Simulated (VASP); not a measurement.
# Hf2N2O (Cc) in VASP: single point with r2SCAN

Aim: the single point of Hf2N2O with r2SCAN.

Everything below comes from runs of VASP 6.6.1. Logs are shortened: lines on timing, memory, paths and dates and some standing lists are left out, and cuts for length are marked.

## 1. The cell of the first run

Symmetry: Cc, No. 9, monoclinic system. The conventional cell has a = 9.375 Å, b = 5.526 Å, c = 5.860 Å, α = 90.00°, β = 123.33°, γ = 90.00°. Within 2.7 Å of Hf (site symmetry 1) lie 4 N at 2.03 to 2.22 Å and 2 O at 2.17 to 2.49 Å. Within 2.7 Å of Hf (site symmetry 1) lie 2 O at 2.07 to 2.26 Å and 4 N at 2.09 to 2.36 Å. N (site symmetry 1) has 4 Hf at 2.03 to 2.36 Å within 2.7 Å. N (site symmetry 1) has 4 Hf at 2.09 to 2.22 Å and 7 N at 2.82 to 3.35 Å and 5 O at 2.84 to 3.35 Å within 3.4 Å. Within 2.7 Å of O (site symmetry 1) lie 4 Hf at 2.07 to 2.49 Å.

## 2. Single point, r2SCAN

File POSCAR:

```
Hf2N2O
1.0
    4.6877114310     -2.7630712785      0.0000000000
    4.6877114310      2.7630712785      0.0000000000
   -3.2196109408      0.0000000000      4.8957169801
Hf N O
4 4 2
Direct
    0.6716140000      0.1344120000      0.4286610000
    0.8489200000      0.3714680000      0.0697570000
    0.1344120000      0.6716140000      0.9286610000
    0.3714680000      0.8489200000      0.5697570000
    0.0413510000      0.9479410000      0.7352500000
    0.9479410000      0.0413510000      0.2352500000
    0.5459470000      0.7453470000      0.2532090000
    0.7453470000      0.5459470000      0.7532090000
    0.2512470000      0.4417510000      0.2631220000
    0.4417510000      0.2512470000      0.7631220000
```

File INCAR.step1:

```
SYSTEM = Hf2N2O
ALGO = Normal
EDIFF = 1E-5
ENCUT = 660
GGA = PE
GGA_COMPAT = .FALSE.
ISMEAR = 0
LASPH = .TRUE.
LCHARG = .FALSE.
LREAL = .FALSE.
LWAVE = .TRUE.
NBANDS = 47
NELM = 120
PREC = Accurate
SIGMA = 0.1
```

File INCAR.step2:

```
SYSTEM = Hf2N2O
ALGO = Normal
EDIFF = 1E-6
ENCUT = 660
GGA_COMPAT = .FALSE.
ISIF = 2
ISMEAR = 0
ISTART = 1
LASPH = .TRUE.
LCHARG = .FALSE.
LMIXTAU = .TRUE.
LREAL = .FALSE.
LWAVE = .FALSE.
METAGGA = R2SCAN
NBANDS = 47
NELM = 120
PREC = Accurate
SIGMA = 0.1
```

File KPOINTS:

```
k-points
0
G
  4 4 4
  0 0 0
```

Potentials or basis: VASP PAW PBE potentials, release 64 (Hf_pv, N, O).

Launch:

```bash
cat potpaw_PBE.64/Hf_pv/POTCAR potpaw_PBE.64/N/POTCAR potpaw_PBE.64/O/POTCAR > POTCAR
cp INCAR.step1 INCAR
mpirun -np 1 vasp_std > vasp.out
cp INCAR.step2 INCAR
mpirun -np 1 vasp_std > vasp.out
```

OUTCAR:

```text
SYSTEM = Hf2N2O
   EDIFF = 1E-6
   ENCUT = 660
   ISIF = 2
   ISMEAR = 0
   ISTART = 1
   LASPH = .TRUE.
   LREAL = .FALSE.
   METAGGA = R2SCAN
   NELM = 120
   PREC = Accurate

 ion  position               nearest neighbor table
   1  0.672  0.134  0.429-   6 2.03   5 2.15   7 2.16   9 2.17   8 2.22  10 2.49   2 3.15   4 3.18
                             4 3.25   4 3.27   2 3.52   2 3.57   2 3.77
   2  0.849  0.371  0.070-   9 2.07   7 2.09   6 2.16   8 2.20  10 2.26   5 2.36   1 3.15   3 3.18
                             3 3.25   3 3.27   1 3.52   1 3.57   1 3.77
   3  0.134  0.672  0.929-   5 2.03   6 2.15   8 2.16  10 2.17   7 2.22   9 2.49   4 3.15   2 3.18
                             2 3.25   2 3.27   4 3.52   4 3.57   4 3.77
   4  0.371  0.849  0.570-  10 2.07   8 2.09   5 2.16   7 2.20   9 2.26   6 2.36   3 3.15   1 3.18
                             1 3.25   1 3.27   3 3.52   3 3.57   3 3.77
   5  0.041  0.948  0.735-   3 2.03   1 2.15   4 2.16   2 2.36
   6  0.948  0.041  0.235-   1 2.03   3 2.15   2 2.16   4 2.36
   7  0.546  0.745  0.253-   2 2.09   1 2.16   4 2.20   3 2.22
   8  0.745  0.546  0.753-   4 2.09   3 2.16   2 2.20   1 2.22
   9  0.251  0.442  0.263-   2 2.07   1 2.17   4 2.26   3 2.49
  10  0.442  0.251  0.763-   4 2.07   3 2.17   2 2.26   1 2.49

  LATTYP: Found a base centered monoclinic cell.
 ALAT       =     9.3754228620
 B/A-ratio  =     0.5894286197
 C/A-ratio  =     0.6249869554
 COS(beta)  =    -0.5494669520

  Lattice vectors:

 A1 = (   4.6877114310,  -2.7630712785,   0.0000000000)
 A2 = (   4.6877114310,   2.7630712785,   0.0000000000)
 A3 = (  -3.2196109408,   0.0000000000,   4.8957169801)

Analysis of symmetry for initial positions (statically):
=====================================================================
 Subroutine PRICEL returns:
 Original cell was already a primitive cell.

 Routine SETGRP: Setting up the symmetry group for a
 base centered monoclinic supercell.

 Subroutine GETGRP returns: Found  2 space group operations
 (whereof  1 operations were pure point group operations)
 out of a pool of  4 trial point group operations.

The static configuration has the point symmetry C_1 .
 The point group associated with its full space group is C_1h.

Analysis of symmetry for dynamics (positions and initial velocities):
=====================================================================
 Subroutine PRICEL returns:
 Original cell was already a primitive cell.

 Routine SETGRP: Setting up the symmetry group for a
 base centered monoclinic supercell.

 Subroutine GETGRP returns: Found  2 space group operations
 (whereof  1 operations were pure point group operations)
 out of a pool of  4 trial point group operations.

The dynamic configuration has the point symmetry C_1 .
 The point group associated with its full space group is C_1h.

 Subroutine INISYM returns: Found  2 space group operations
 (whereof  1 operations are pure point group operations),
 and found     1 'primitive' translations

----------------------------------------------------------------------------------------

                                     Primitive cell

  volume of cell :     126.8234

  direct lattice vectors                    reciprocal lattice vectors
     4.687711431 -2.763071279  0.000000000     0.106661856 -0.180958053  0.070144920
     4.687711431  2.763071279  0.000000000     0.106661856  0.180958053  0.070144920
    -3.219610941  0.000000000  4.895716980     0.000000000  0.000000000  0.204260174

  length of vectors
     5.441433759  5.441433759  5.859516990     0.221456267  0.221456267  0.204260174

  position of ions in fractional coordinates (direct lattice)
     0.671614000  0.134412000  0.428661000
     0.848920000  0.371468000  0.069757000
     0.134412000  0.671614000  0.928661000
     0.371468000  0.848920000  0.569757000
     0.041351000  0.947941000  0.735250000
     0.947941000  0.041351000  0.235250000
     0.545947000  0.745347000  0.253209000
     0.745347000  0.545947000  0.753209000
     0.251247000  0.441751000  0.263122000
     0.441751000  0.251247000  0.763122000

  ion indices of the primitive-cell ions
   primitive index   ion index
                 1           1
                 2           2
                 3           3
                 4           4
                 5           5
                 6           6
                 7           7
                 8           8
                 9           9
                10          10

----------------------------------------------------------------------------------------

 KPOINTS: k-points

Automatic generation of k-mesh.
 Grid dimensions read from file:
 generate k-points for:    4    4    4

 Generating k-lattice:

  Cartesian coordinates                     Fractional coordinates (reciprocal lattice)
     0.026665464 -0.045239513  0.017536230     0.250000000  0.000000000  0.000000000
     0.026665464  0.045239513  0.017536230     0.000000000  0.250000000  0.000000000
     0.000000000  0.000000000  0.051065043     0.000000000  0.000000000  0.250000000

  Length of vectors
     0.055364067  0.055364067  0.051065043

  Shift w.r.t. Gamma in fractional coordinates (k-lattice)
     0.000000000  0.000000000  0.000000000

 Subroutine IBZKPT returns following result:
 ===========================================

 Found     24 irreducible k-points:

 Following reciprocal coordinates:
            Coordinates               Weight
  0.000000  0.000000  0.000000      1.000000
  0.250000  0.000000  0.000000      4.000000
  0.500000  0.000000  0.000000      2.000000
  0.250000  0.250000  0.000000      2.000000
  0.500000  0.250000  0.000000      4.000000
 -0.250000  0.250000  0.000000      2.000000
[... 16 lines left out ...]
 -0.250000  0.250000  0.500000      2.000000
  0.500000  0.500000  0.500000      1.000000
   k-points           NKPTS =     24   k-points in BZ     NKDIM =     24   number of bands    NBANDS=     47
   number of dos      NEDOS =    301   number of ions     NIONS =     10
   total plane-waves  NPLWV = 115200
   dimension x,y,z NGX =    48 NGY =   48 NGZ =   50
   dimension x,y,z NGXF=    96 NGYF=   96 NGZF=  100
   ions per type =               4   4   2
   NGX,Y,Z   is equivalent  to a cutoff of  14.66, 14.66, 14.19 a.u.
   NGXF,Y,Z  is equivalent  to a cutoff of  29.33, 29.33, 28.37 a.u.
 SYSTEM =  Hf2N2O
   PREC   = accura    normal or accurate (medium, high low for compatibility)
   ISTART =      1    job   : 0-new  1-cont  2-samecut
   ICHARG =      0    charge: 1-file 2-atom 10-const
   ISPIN  =      1    spin polarized calculation?
   LNONCOLLINEAR =      F non collinear calculations
   LSORBIT =      F    spin-orbit coupling
   LASPH  =      T    aspherical Exc in radial PAW
   ENCUT  =  660.0 eV  48.51 Ry    6.96 a.u.  11.40 11.40 12.27*2*pi/ulx,y,z
   NELM   =    120;   NELMIN=  2; NELMDL=  0     # of ELM steps
   EDIFF  = 0.1E-05   stopping-criterion for ELM
   LREAL  =      F    real-space projection
   EDIFFG = 0.1E-04   stopping-criterion for IOM
   NSW    =      0    number of steps for IOM
   IBRION =     -1    ionic relax: 0-MD 1-quasi-New 2-CG
   NFREE  =      0    steps in history (QN), initial steepest desc. (CG)
   ISIF   =      2    stress and relaxation
   ISYM   =      2    0-nonsym 1-usesym 2-fastsym
   POTIM  = 0.5000    time-step for ionic-motion
   TEBEG  =    0.0;   TEEND  =   0.0 temperature during run
   PSTRESS=    0.0 pullay stress
   NELECT =      72.0000    total number of electrons
   NUPDOWN=      -1.0000    fix difference up-down
   EMIN   =  10.00;   EMAX   =-10.00  energy-range for DOS
   EFERMI =   0.00;   METHOD = LEGACY
   ISMEAR =     0;   SIGMA  =   0.10  broadening in eV -4-tet -1-fermi 0-gaus
   EFERMI_NEDOS =   21; number of points for ismear=-14 and -15
   IALGO  =     38    algorithm
   IMIX   =      4    mixing-type and parameters
     AMIX     =   0.40;   BMIX     =  1.00
     AMIX_MAG =   1.60;   BMIX_MAG =  1.00
  volume/ion in A,a.u.               =      12.68        85.58
  Fermi-wavevector in a.u.,A,eV,Ry     =   1.355562  2.561640 25.001347  1.837547
  Thomas-Fermi vector in A             =   2.482639
   LORBIT       =      0    0 simple, 1 ext, 2 COOP (PROOUT), +10 PAW based schemes
   METAGGA = R2SCAN    functional components
   LHFCALC =     F    Hartree Fock is set to
   AEXX    =    0.0000 exact exchange contribution
   IVDW    =     0    specifies the selected vdW correction
   LEPSILON=     F    determine dielectric tensor
   LRPA    =     F    only Hartree local field effects (RPA)
 non-spin polarized calculation
 Gauss-broadening in eV      SIGMA  =   0.10
  energy-cutoff  :      660.00
  volume of cell :      126.82
 maximum number of plane-waves:      4911
 NGX is ok and might be reduce to    48
   NGX = 23   NGY = 23   NGZ = 25

 number of electron      72.0000000 magnetization

 Free energy of the ion-electron system (eV)
  ---------------------------------------------------
  ext. energy  EPLUGINS =         0.00000000
  ---------------------------------------------------
  free energy    TOTEN  =      -254.00633163 eV

  energy without entropy =     -254.00633163  energy(sigma->0) =     -254.00633163

 E-fermi :   4.1910     XC(G=0): -12.1178

 val. band max:        3.7154934792   @ k =  -0.2500   0.5000   0.2500
 cond. band min:       6.5651190705   @ k =  -0.2500   0.5000   0.2500
 fundamental gap:      2.8496255913
 Fermi energy:         4.1909594513

 k-point     1 :       0.0000    0.0000    0.0000
  band No.  band energies     occupation
      1     -27.3730      2.00000
      2     -27.2196      2.00000
      3     -27.2171      2.00000
      4     -27.1966      2.00000
      5     -27.1270      2.00000
      6     -27.1062      2.00000
[... 39 lines left out ...]
     46       9.5652      0.00000
     47      10.0551      0.00000
[... 1148 lines left out ...]
     46       9.7963      0.00000
     47      10.3621      0.00000

------------------------ aborting loop because EDIFF is reached ----------------------------------------

  FORCE on cell =-STRESS in cart. coord.  units (eV):
  Direction    XX          YY          ZZ          XY          YZ          ZX
  --------------------------------------------------------------------------------------
  -------------------------------------------------------------------------------------
  Total       -3.7868680     -3.9715839     -3.4455044      0.0000000      0.0000000      0.0937660
  in kB      -47.8400357    -50.1735772    -43.5275408      0.0000000      0.0000000      1.1845590
  external PRESSURE =     -47.1803846 kB  Pullay stress =       0.0000000 kB

 VOLUME and BASIS-vectors are now :
 -----------------------------------------------------------------------------
  energy-cutoff  :      660.00
  volume of cell :      126.82
      direct lattice vectors                 reciprocal lattice vectors
     4.687711431 -2.763071279  0.000000000     0.106661856 -0.180958053  0.070144920
     4.687711431  2.763071279  0.000000000     0.106661856  0.180958053  0.070144920
    -3.219610941  0.000000000  4.895716980     0.000000000  0.000000000  0.204260174

 POSITION                                       TOTAL-FORCE (eV/Angst)
 -----------------------------------------------------------------------------------
      2.39830     -1.48433      2.09860         0.045136     -0.050172      0.003226
      5.49624     -1.31923      0.34151        -0.016352     -0.025469     -0.008965
      0.78849      1.48433      4.54646         0.045136      0.050172      0.003226
      3.88643      1.31923      2.78937        -0.016352      0.025469     -0.008965
      2.27030      2.50497      3.59958        -0.032101     -0.059569      0.024011
      3.88010     -2.50497      1.15172        -0.032101      0.059569      0.024011
      5.23798      0.55096      1.23964         0.037342     -0.017772     -0.029207
      3.62817     -0.55096      3.68750         0.037342      0.017772     -0.029207
      2.40142      0.52638      1.28817        -0.034024      0.005357      0.010935
      0.79162     -0.52638      3.73603        -0.034024     -0.005357      0.010935
 -----------------------------------------------------------------------------------
    total drift:                               -0.000125      0.000000      0.000300

  FREE ENERGIE OF THE ION-ELECTRON SYSTEM (eV)
  ---------------------------------------------------
  free  energy   TOTEN  =      -254.0063316270 eV

  energy  without entropy=     -254.0063316270  energy(sigma->0) =     -254.00633163
```

Run time: 31 min. Hardware: 1 thread of AMD EPYC 7R43 (Zen 3), shared host; peak memory 0.43 GiB.

Results:

```yaml
Free_energy: -254.0063 eV
Pressure: -4.7 GPa
Largest_force: 0.072 eV/Å
Band_gap_on_the_k_mesh: 2.85 eV
```

Forces in eV/Å, atoms in the order of the input:
```
Hf   0.045 -0.050  0.003
Hf  -0.016 -0.025 -0.009
Hf   0.045  0.050  0.003
Hf  -0.016  0.025 -0.009
N   -0.032 -0.060  0.024
N   -0.032  0.060  0.024
N    0.037 -0.018 -0.029
N    0.037  0.018 -0.029
O   -0.034  0.005  0.011
O   -0.034 -0.005  0.011
```

Caveat: the cell stands under tension; the PAW data sets were made with another functional, which shifts forces and pressure a little; spin-orbit coupling is left out, which moves the levels of the heavy elements. A k mesh can miss the band edges.
